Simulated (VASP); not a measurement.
# A single sheet of HgBr2 in VASP

Aim: model a single sheet of HgBr2 by a slab and find how far its highest filled level lies below the vacuum.

Calculated with VASP 6.6.1; r2SCAN; plane waves and PAW (Br, Hg).

Report form: the programs' logs are mostly left out.

**1. Starting point**

The cell holds 9 atoms: 6 Br and 3 Hg. Its edges and angles: a = 7.184 Å, b = 7.184 Å, c = 18.169 Å, α = 90.0°, β = 90.0°, γ = 120.0°. It derives from HgBr2. 1 sheet cut from a layered arrangement of the crystal. Vacuum lies along c.

Structure file:

```
Br Hg
1.0
     7.18384    0.00000    0.00000
    -3.59192    6.22139    0.00000
     0.00000    0.00000   18.16865
Br Hg
6 3
Direct
  0.00524 0.67717 0.58720
  0.67193 0.99476 0.58720
  0.32283 0.32807 0.58720
  0.99225 0.33708 0.41280
  0.66292 0.65517 0.41280
  0.34483 0.00775 0.41280
  0.66667 0.33333 0.51185
  0.33333 0.66667 0.49793
  0.00000 0.00000 0.49011
```

**2. Relaxing the slab**

All atoms relax at the fixed cell.

File INCAR:

```
SYSTEM = HgBr2
PREC = Normal
ENCUT = 300
EDIFF = 1E-05
NELM = 120
ISMEAR = 0
SIGMA = 0.05
LREAL = .FALSE.
ALGO = Normal
METAGGA = R2SCAN
LASPH = .TRUE.
NBANDS = 48
LORBIT = 11
LWAVE = .FALSE.
LCHARG = .FALSE.
KPAR = 4
IBRION = 2
NSW = 40
ISIF = 2
EDIFFG = -0.03
POTIM = 0.4
MAXMIX = 40
IDIPOL = 3
LDIPOL = .TRUE.
DIPOL = 0.5 0.5 0.5
```

File POSCAR:

```
HgBr2
1.0
    7.1838422870      0.0000000000      0.0000000000
   -3.5919211430      6.2213899170      0.0000000000
    0.0000000000      0.0000000000     18.1686489108
Br Hg
6 3
Direct
    0.0052436670      0.6771743330      0.5872010060
    0.6719306670      0.9947563330      0.5872010060
    0.3228256670      0.3280693330      0.5872010060
    0.9922516670      0.3370843330      0.4127989940
    0.6629156670      0.6551673330      0.4127989940
    0.3448326670      0.0077483330      0.4127989940
    0.6666666670      0.3333333330      0.5118511390
    0.3333333330      0.6666666670      0.4979327810
    0.0000000000      0.0000000000      0.4901121830
```

File KPOINTS:

```
Automatic mesh
0
Gamma
6 6 1
0 0 0
```

Potentials, in the order of the species: Br and Hg (PBE family, release 64).

Command:

```sh
$ mpirun -np 4 vasp_std
```

Elapsed: 12 min, on 4 MPI ranks of Intel Xeon Platinum 8259CL at 2.50GHz (Skylake/Cascade Lake), shared host; peak memory 1.5 GiB; 48 min of CPU time.

The gap is read on the k-mesh alone, so it is an upper bound where the band edges lie off the mesh. The PAW data sets were made with PBE, which is usual practice but a small mismatch for other functionals. The run keeps the 3 symmetry operations of its start, so it cannot find a distortion of lower symmetry.

Relaxation path:

```
step  energy less that of the first step (eV)  largest force (eV/Å)
   1                                   0.0000                0.1818
   2                                  -0.0067                0.1425
   3                                  -0.0187                0.0705
   4                                  -0.0201                0.0732
   5                                  -0.0210                0.0700
   6                                  -0.0233                0.0597
   7                                  -0.0271                0.0425
   8                                  -0.0316                0.0628
   9                                  -0.0275                0.1307
  10                                  -0.0322                0.0831
  11                                  -0.0337                0.0633
  12                                  -0.0356                0.0132
```

The atoms that moved most (Å):

```
atom      dx      dy      dz  length
 Hg7   0.000   0.000  -0.223   0.223
 Hg9   0.000   0.000   0.185   0.185
 Br5  -0.010   0.072   0.030   0.079
 Br6  -0.058  -0.045   0.030   0.079
 Br4   0.068  -0.027   0.030   0.079
 Br2  -0.059   0.031  -0.029   0.073
 Br3   0.057   0.035  -0.029   0.073
 Br1   0.002  -0.067  -0.029   0.073
```

The relaxed structure:

```cif
data_structure
_symmetry_space_group_name_H-M 'P 1'
_symmetry_Int_Tables_number 1
_cell_length_a 7.1838
_cell_length_b 7.1838
_cell_length_c 18.1686
_cell_angle_alpha 90.000
_cell_angle_beta 90.000
_cell_angle_gamma 120.000
_cell_volume 812.02
loop_
_atom_site_label
_atom_site_type_symbol
_atom_site_fract_x
_atom_site_fract_y
_atom_site_fract_z
_atom_site_occupancy
Br1 Br 0.00019 0.66647 0.58559 1
Br2 Br 0.66628 0.99981 0.58559 1
Br3 Br 0.33353 0.33372 0.58559 1
Br4 Br 0.99953 0.33272 0.41443 1
Br5 Br 0.66728 0.66681 0.41443 1
Br6 Br 0.33319 0.00047 0.41443 1
Hg7 Hg 0.66667 0.33333 0.49959 1
Hg8 Hg 0.33333 0.66667 0.49995 1
Hg9 Hg 0.00000 0.00000 0.50031 1
```

This step gave:

| Quantity | Value |
| --- | --- |
| electronic cycles | 106 |
| electrons | 78 |
| free energy (TOTEN) | -232.1271 eV |
| Fermi energy | -4.850 eV |
| metallic | no |
| dipole moment | 0, 0, 0.00136 e·Å |
| gap on the k-mesh | 2.441 eV |
| least direct gap on the k-mesh | 2.441 eV |

The run ended after 12 ionic steps, 0.036 eV below its first step, once the forces on the free atoms met EDIFFG = -0.03.

**3. Vacuum level and density of states**

A static run writes the electrostatic potential without exchange and correlation (LVHAR), which is flat in the vacuum and gives the level to count from. The dipole correction cancels the field that unlike faces would set up across the vacuum.

File INCAR:

```
SYSTEM = HgBr2
PREC = Normal
ENCUT = 300
EDIFF = 1E-06
NELM = 120
ISMEAR = 0
SIGMA = 0.05
LREAL = .FALSE.
ALGO = Normal
METAGGA = R2SCAN
LASPH = .TRUE.
NBANDS = 61
LORBIT = 11
LWAVE = .FALSE.
LCHARG = .TRUE.
IDIPOL = 3
LDIPOL = .TRUE.
DIPOL = 0.5 0.5 0.5
LVHAR = .TRUE.
LVACPOTAV = .TRUE.
LELF = .TRUE.
NEDOS = 1500
```

File POSCAR:

```
HgBr2
1.0
    7.1838422870      0.0000000000      0.0000000000
   -3.5919211430      6.2213899170      0.0000000000
    0.0000000000      0.0000000000     18.1686489108
Br Hg
6 3
Direct
    0.0001914513      0.6664697492      0.5855856277
    0.6662782989      0.9998085487      0.5855856277
    0.3335302508      0.3337217011      0.5855856277
    0.9995301938      0.3327169289      0.4144303031
    0.6672830711      0.6668132638      0.4144303031
    0.3331867362      0.0004698062      0.4144303031
    0.6666666670      0.3333333330      0.4995910440
    0.3333333330      0.6666666670      0.4999512481
    0.0000000000      0.0000000000      0.5003060185
```

KPOINTS is that of step 2.

File KPOINTS_OPT:

```
Line mode
14
Line-mode
Reciprocal
  0.00000000   0.00000000   0.00000000 GAMMA
  0.50000000   0.00000000   0.00000000 M

  0.50000000   0.00000000   0.00000000 M
  0.33333333   0.33333333   0.00000000 K

  0.33333333   0.33333333   0.00000000 K
  0.00000000   0.00000000   0.00000000 GAMMA
```

Command:

```sh
$ mpirun -np 4 vasp_std
```

Elapsed: 6.8 min, on 4 MPI ranks; peak memory 0.9 GiB; 27 min of CPU time.

Within 0.02 Å the cell has space group P-3m1; at a tight tolerance a small distortion makes it P3.

Numbers from this step:

| Property | Result |
| --- | --- |
| electronic cycles | 29 |
| Fermi energy | -4.878 eV |
| least gap on mesh and path | 2.441 eV |
| least direct gap on mesh and path | 2.441 eV |
| dipole moment | 0, 0, 0.001366 e·Å |
| vacuum levels | 2.293, 2.287 eV |
| ionisation potentials of the upper and lower face | 7.390, 7.384 eV |
| electron affinities of the upper and lower face | 4.949, 4.943 eV |

The electronic bands at the labelled points (eV, zero at the valence-band top; v1 is the highest filled band, c1 the lowest empty one):

```
          point     v4     v3     v2     v1    c1    c2    c3    c4
              Γ  -0.34  -0.34   0.00   0.00  2.44  3.23  3.23  5.68
0.54 of the way  -0.29  -0.23  -0.21  -0.10  2.86  3.01  3.17  6.42
              M  -0.31  -0.31  -0.22  -0.08  2.77  3.13  3.14  6.54
0.46 of the way  -0.25  -0.18  -0.17  -0.08  2.82  3.08  3.08  6.55
              K  -0.36  -0.08  -0.08  -0.08  2.96  2.97  2.97  6.55
0.46 of the way  -0.35  -0.20  -0.20  -0.05  2.93  3.05  3.05  6.48
              Γ  -0.34  -0.34   0.00   0.00  2.44  3.23  3.23  5.68
```

Of the projections kept (Br, Hg), the largest for each band there; the rest of the weight can lie on other orbitals:

```
point       v4       v3       v2       v1       c1       c2       c3       c4
    Γ  Br 0.84  Br 0.84  Br 0.82  Br 0.82  Br 0.50  Hg 0.51  Hg 0.52  Hg 0.61
    M  Br 0.87  Br 0.87  Br 0.84  Br 0.83  Hg 0.57  Br 0.50  Br 0.50  Br 0.50
    K  Br 0.86  Br 0.84  Br 0.84  Br 0.84  Hg 0.53  Hg 0.53  Hg 0.53  Hg 0.54
    Γ  Br 0.84  Br 0.84  Br 0.82  Br 0.82  Br 0.50  Hg 0.51  Hg 0.52  Hg 0.61
```

The density of states has structure finer than the step of the table below, so its rows give means over 0.5 eV, whole bins alone (the curve runs from -12.0 to 10.3 eV). Peaks (eV: height): total -5.58: 51.2, -5.12: 60.5, -0.19: 33.5, 9.67: 27.5; Br s -5.30: 0.488, 6.66: 0.721, 6.93: 0.308, 7.20: 0.429; Br p -1.56: 9.57, -1.29: 9.71, -0.83: 6.82, -0.19: 19.6; Hg s -3.75: 4.45, 3.10: 7.03; Hg p 6.66: 2.07, 7.93: 1.52, 8.30: 2.06, 9.03: 3.76.

Means over bins of 0.091 eV. Density of states against energy, zero at the valence-band top; means over each step; values in states/eV/cell:

```
energy (eV)   total     Br s    Br p     Hg s     Hg p     Hg d
       -6.5       0        0       0        0        0        0
       -6.0   0.370   3.0e-4  0.0217   3.4e-5   9.3e-5    0.306
       -5.5    35.4    0.170    1.70    0.150   0.0211     29.4
       -5.0    24.1   0.0653   0.309   0.0420  0.00881     21.9
       -4.5       0        0       0        0        0        0
       -4.0    4.78   0.0447    1.28     1.21   3.7e-4    0.475
       -3.5    6.78    0.203    1.83     1.63  0.00120    0.646
       -3.0   0.453   0.0193   0.130   0.0916  0.00231   0.0490
       -2.5    4.47   0.0191    2.10  0.00117    0.241    0.119
       -2.0    7.58   0.0251    3.72  0.00732    0.354    0.366
       -1.5    14.3   0.0281    7.81   0.0113    0.548    0.370
       -1.0    8.97   0.0111    5.33  0.00415    0.235    0.180
       -0.5    12.9   0.0160    7.42  0.00403   0.0228     1.31
        0.0    11.6  0.00715    6.85  0.00114  0.00631     1.32
        0.5       0        0       0        0        0        0
        1.0       0        0       0        0        0        0
        1.5       0        0       0        0        0        0
        2.0       0        0       0        0        0        0
        2.5   0.997   0.0512   0.278    0.328   9.7e-5   0.0101
        3.0    10.5    0.160    3.35     3.89   0.0107   0.0598
        3.5   0.430  0.00196   0.145    0.163   1.5e-4  0.00110
        4.0       0        0       0        0        0        0
        4.5       0        0       0        0        0        0
        5.0       0        0       0        0        0        0
        5.5  0.0950  0.00706  4.5e-4        0   0.0169        0
        6.0   0.683   0.0471  0.0206        0    0.119  0.00139
        6.5    4.73    0.272   0.198  0.00390    0.776  0.00558
        7.0    4.46    0.210   0.280   0.0194    0.652  0.00815
        7.5    5.92    0.187   0.410   0.0281    0.700   0.0149
        8.0    9.12    0.139   0.453   0.0154    0.945   0.0292
        8.5    11.2   0.0626   0.559  0.00951     1.61   0.0564
        9.0    17.1   0.0359    1.23  0.00897     2.54    0.144
        9.5    15.7   0.0220   0.756   0.0170    0.550    0.364
       10.0    13.4   0.0215   0.875   0.0251    0.237    0.212
```

Zero at the Fermi level. The planar average of the electrostatic potential by height:

height (Å), planar average of the electrostatic potential (eV) and a bar from the least value:
```
      0.0       7.17 ##############################
      0.5       7.17 ##############################
      1.0       7.17 ##############################
      1.5       7.17 ##############################
      2.0       7.17 ##############################
      2.5       7.17 ##############################
      3.0       7.17 ##############################
      3.5       7.17 ##############################
      4.0       7.17 ##############################
      4.5       7.16 ##############################
      5.0       7.16 ##############################
      5.5       7.11 ##############################
      6.0       6.88 #############################
      6.5       5.76 ##########################
      7.0       0.23 ###########
      7.5      -3.54 
      8.0      -2.60 ###
      8.5       0.02 ##########
      9.0      -0.96 ########
      9.5      -0.36 #########
     10.0      -1.28 #######
     10.5      -3.68 
     11.0      -1.78 #####
     11.5       4.68 #######################
     12.0       6.68 #############################
     12.5       7.08 ##############################
     13.0       7.15 ##############################
     13.5       7.17 ##############################
     14.0       7.17 ##############################
     14.5       7.17 ##############################
     15.0       7.17 ##############################
     15.5       7.17 ##############################
     16.0       7.17 ##############################
     16.5       7.17 ##############################
     17.0       7.17 ##############################
     17.5       7.17 ##############################
     18.0       7.17 ##############################
```

Density of states in the PAW spheres, an atom over height of the layer and energy from the Fermi level.

Ten even steps from '_' (0.00 states/eV) to '@' (2.40 states/eV), each cell a mean:
```
______
______
______
**::**
@@--@@
::__::
--__--
::__::
++..++
++..++
::__::
::..::
..__..
______
______
______
__..__
::++::
..--..
______
______
______
```
Columns: height of the layer (Å) from 7.5 to 10.6; rows upwards: energy from the Fermi level (eV) from -4.9 to 0.5.

Valence density in the ca plane at fractional y = 0.000, with atoms of Br and Hg within 0.2 Å of it. It is the smooth field of the valence electrons, not physical close to the nuclei.

Values in e/Å³, 9 rows by 16 columns, each cell a mean:
```
0.0 0.0 0.0 0.0 0.0 0.0 0.0 1.5 2.1 0.1 0.0 0.0 0.0 0.0 0.0 0.0
0.0 0.0 0.0 0.0 0.0 0.0 0.0 0.2 0.3 0.5 0.1 0.0 0.0 0.0 0.0 0.0
0.0 0.0 0.0 0.0 0.0 0.0 0.0 0.0 0.5 0.7 0.4 0.0 0.0 0.0 0.0 0.0
0.0 0.0 0.0 0.0 0.0 0.0 0.0 0.0 0.4 0.9 0.3 0.0 0.0 0.0 0.0 0.0
0.0 0.0 0.0 0.0 0.0 0.1 0.4 0.2 0.1 0.2 0.1 0.0 0.0 0.0 0.0 0.0
0.0 0.0 0.0 0.0 0.0 0.2 0.7 0.6 0.0 0.0 0.0 0.0 0.0 0.0 0.0 0.0
0.0 0.0 0.0 0.0 0.0 0.2 0.9 0.6 0.1 0.0 0.0 0.0 0.0 0.0 0.0 0.0
0.0 0.0 0.0 0.0 0.0 0.0 0.2 0.4 0.4 0.0 0.0 0.0 0.0 0.0 0.0 0.0
0.0 0.0 0.0 0.0 0.0 0.0 0.1 2.0 2.7 0.1 0.0 0.0 0.0 0.0 0.0 0.0
```
Columns run along c (18.2 Å), rows up along a (7.2 Å). Atoms in or near the plane, at fractional coordinates: Br at (0.59, 0.67), Br at (0.41, 0.33), Hg at (0.50, 0.00).

Electrostatic potential energy in the ca plane at fractional y = 0.000, with atoms of Br and Hg within 0.2 Å of it. With pseudopotentials it is smooth inside the atoms' cores, unlike the true potential.

Ten even steps from '0' (-31 eV) to '9' (2 eV), each cell a mean:
```
99999999999999999997411258999999999999999999
99999999999999999998643478999999999999999999
99999999999999999999876788899999999999999999
99999999999999999999998862268999999999999999
99999999999999999999999710017999999999999999
99999999999999999999999600006999999999999999
99999999999999999999999710017999999999999999
99999999999999999999999873379999999999999999
99999999999999999878899998899999999999999999
99999999999999997102799999999999999999999999
99999999999999983000389999999999999999999999
99999999999999982000389999999999999999999999
99999999999999996101689999999999999999999999
99999999999999998757888899999999999999999999
99999999999999999988755689999999999999999999
99999999999999999997422368999999999999999999
99999999999999999986310258999999999999999999
```
Columns run along c (18.2 Å; values clipped at the 3rd and 97th percentile), rows up along a (7.2 Å). Atoms in or near the plane, at fractional coordinates: Br at (0.59, 0.67), Br at (0.41, 0.33), Hg at (0.50, 0.00).

ELF in the ca plane at fractional y = 0.000, with atoms of Br and Hg within 0.2 Å of it. It is the smooth field of the valence electrons, not physical close to the nuclei.

Ten even steps from '0' (0.00) to '9' (0.90), each cell a mean:
```
00000000000000000012300131000000000000000000
00000000000000000001332322221000000000000000
00000000000000000000122246776310000000000000
00000000000000000000011589998631000000000000
00000000000000000000004898899852000000000000
00000000000000000000015896699853000000000000
00000000000000000000003898899742000000000000
00000000000000124554101589998631000000000000
00000000000001368888620157775310000000000000
00000000000002589999851012221000000000000000
00000000000124699868972000000000000000000000
00000000000013699868972000000000000000000000
00000000000213589999851000000000000000000000
00000000000001368997421110000000000000000000
00000000000000124543233321000000000000000000
00000000000000000112311231000000000000000000
00000000000010000013203132000000000000000000
```
Columns run along c (18.2 Å), rows up along a (7.2 Å). Atoms in or near the plane, at fractional coordinates: Br at (0.59, 0.67), Br at (0.41, 0.33), Hg at (0.50, 0.00).

The map of layer states is cut here 0.5 eV above the Fermi level, so it leaves out the states above that, and it starts at -5 eV, leaving out a taller peak below that would set the scale.

The vacuum level lies 7.39 eV above the highest filled level at the upper face; both faces agree, as the slab has next to no dipole.

The program found no field-free point at its default tolerance, but its printed level agrees with the flat part of the planar average.

**4. Derived quantities**

This step: slab, r2SCAN; plane waves and PAW (VASP 6.6.1).

Derived from the runs above.

This step gave:

```yaml
ionisation_potential_at_the_upper_face: 7.390 eV
```

**5. Summary of results**

```
ionisation potential of the clean slab : 7.39 eV
```

**Reading.** The ionisation potential is 7.39 eV at both faces. The atom that ends on top (Br) moved inwards by 0.03 Å, counted from the mean of all atoms. Semilocal band edges put the ionisation potential too low and the gap too small. Spin-orbit coupling is left out, which matters for the heavy elements here. The cell in the plane was kept as given and was not relaxed here. The slab has a gap, so the level below the vacuum is counted from the highest filled level.

[Lines on the potential files, build, host, timing and source positions are cut from VASP's logs without a mark.]

[Logs are printed without paths, hosts, clocks, repeated set-up lines and the standing remarks that a program may print on its own settings, such as how far it seeks lower states.]

[Hosts, paths, dates, database ids (printed as entryN), source tags and the programs' standing remarks are cut or masked in the printed files.]

[Runs that stopped without an error message from VASP are left out.]

[In band tables of VASP the shares of atoms and orbitals are scaled to a sum of 1 inside the atoms' spheres.]
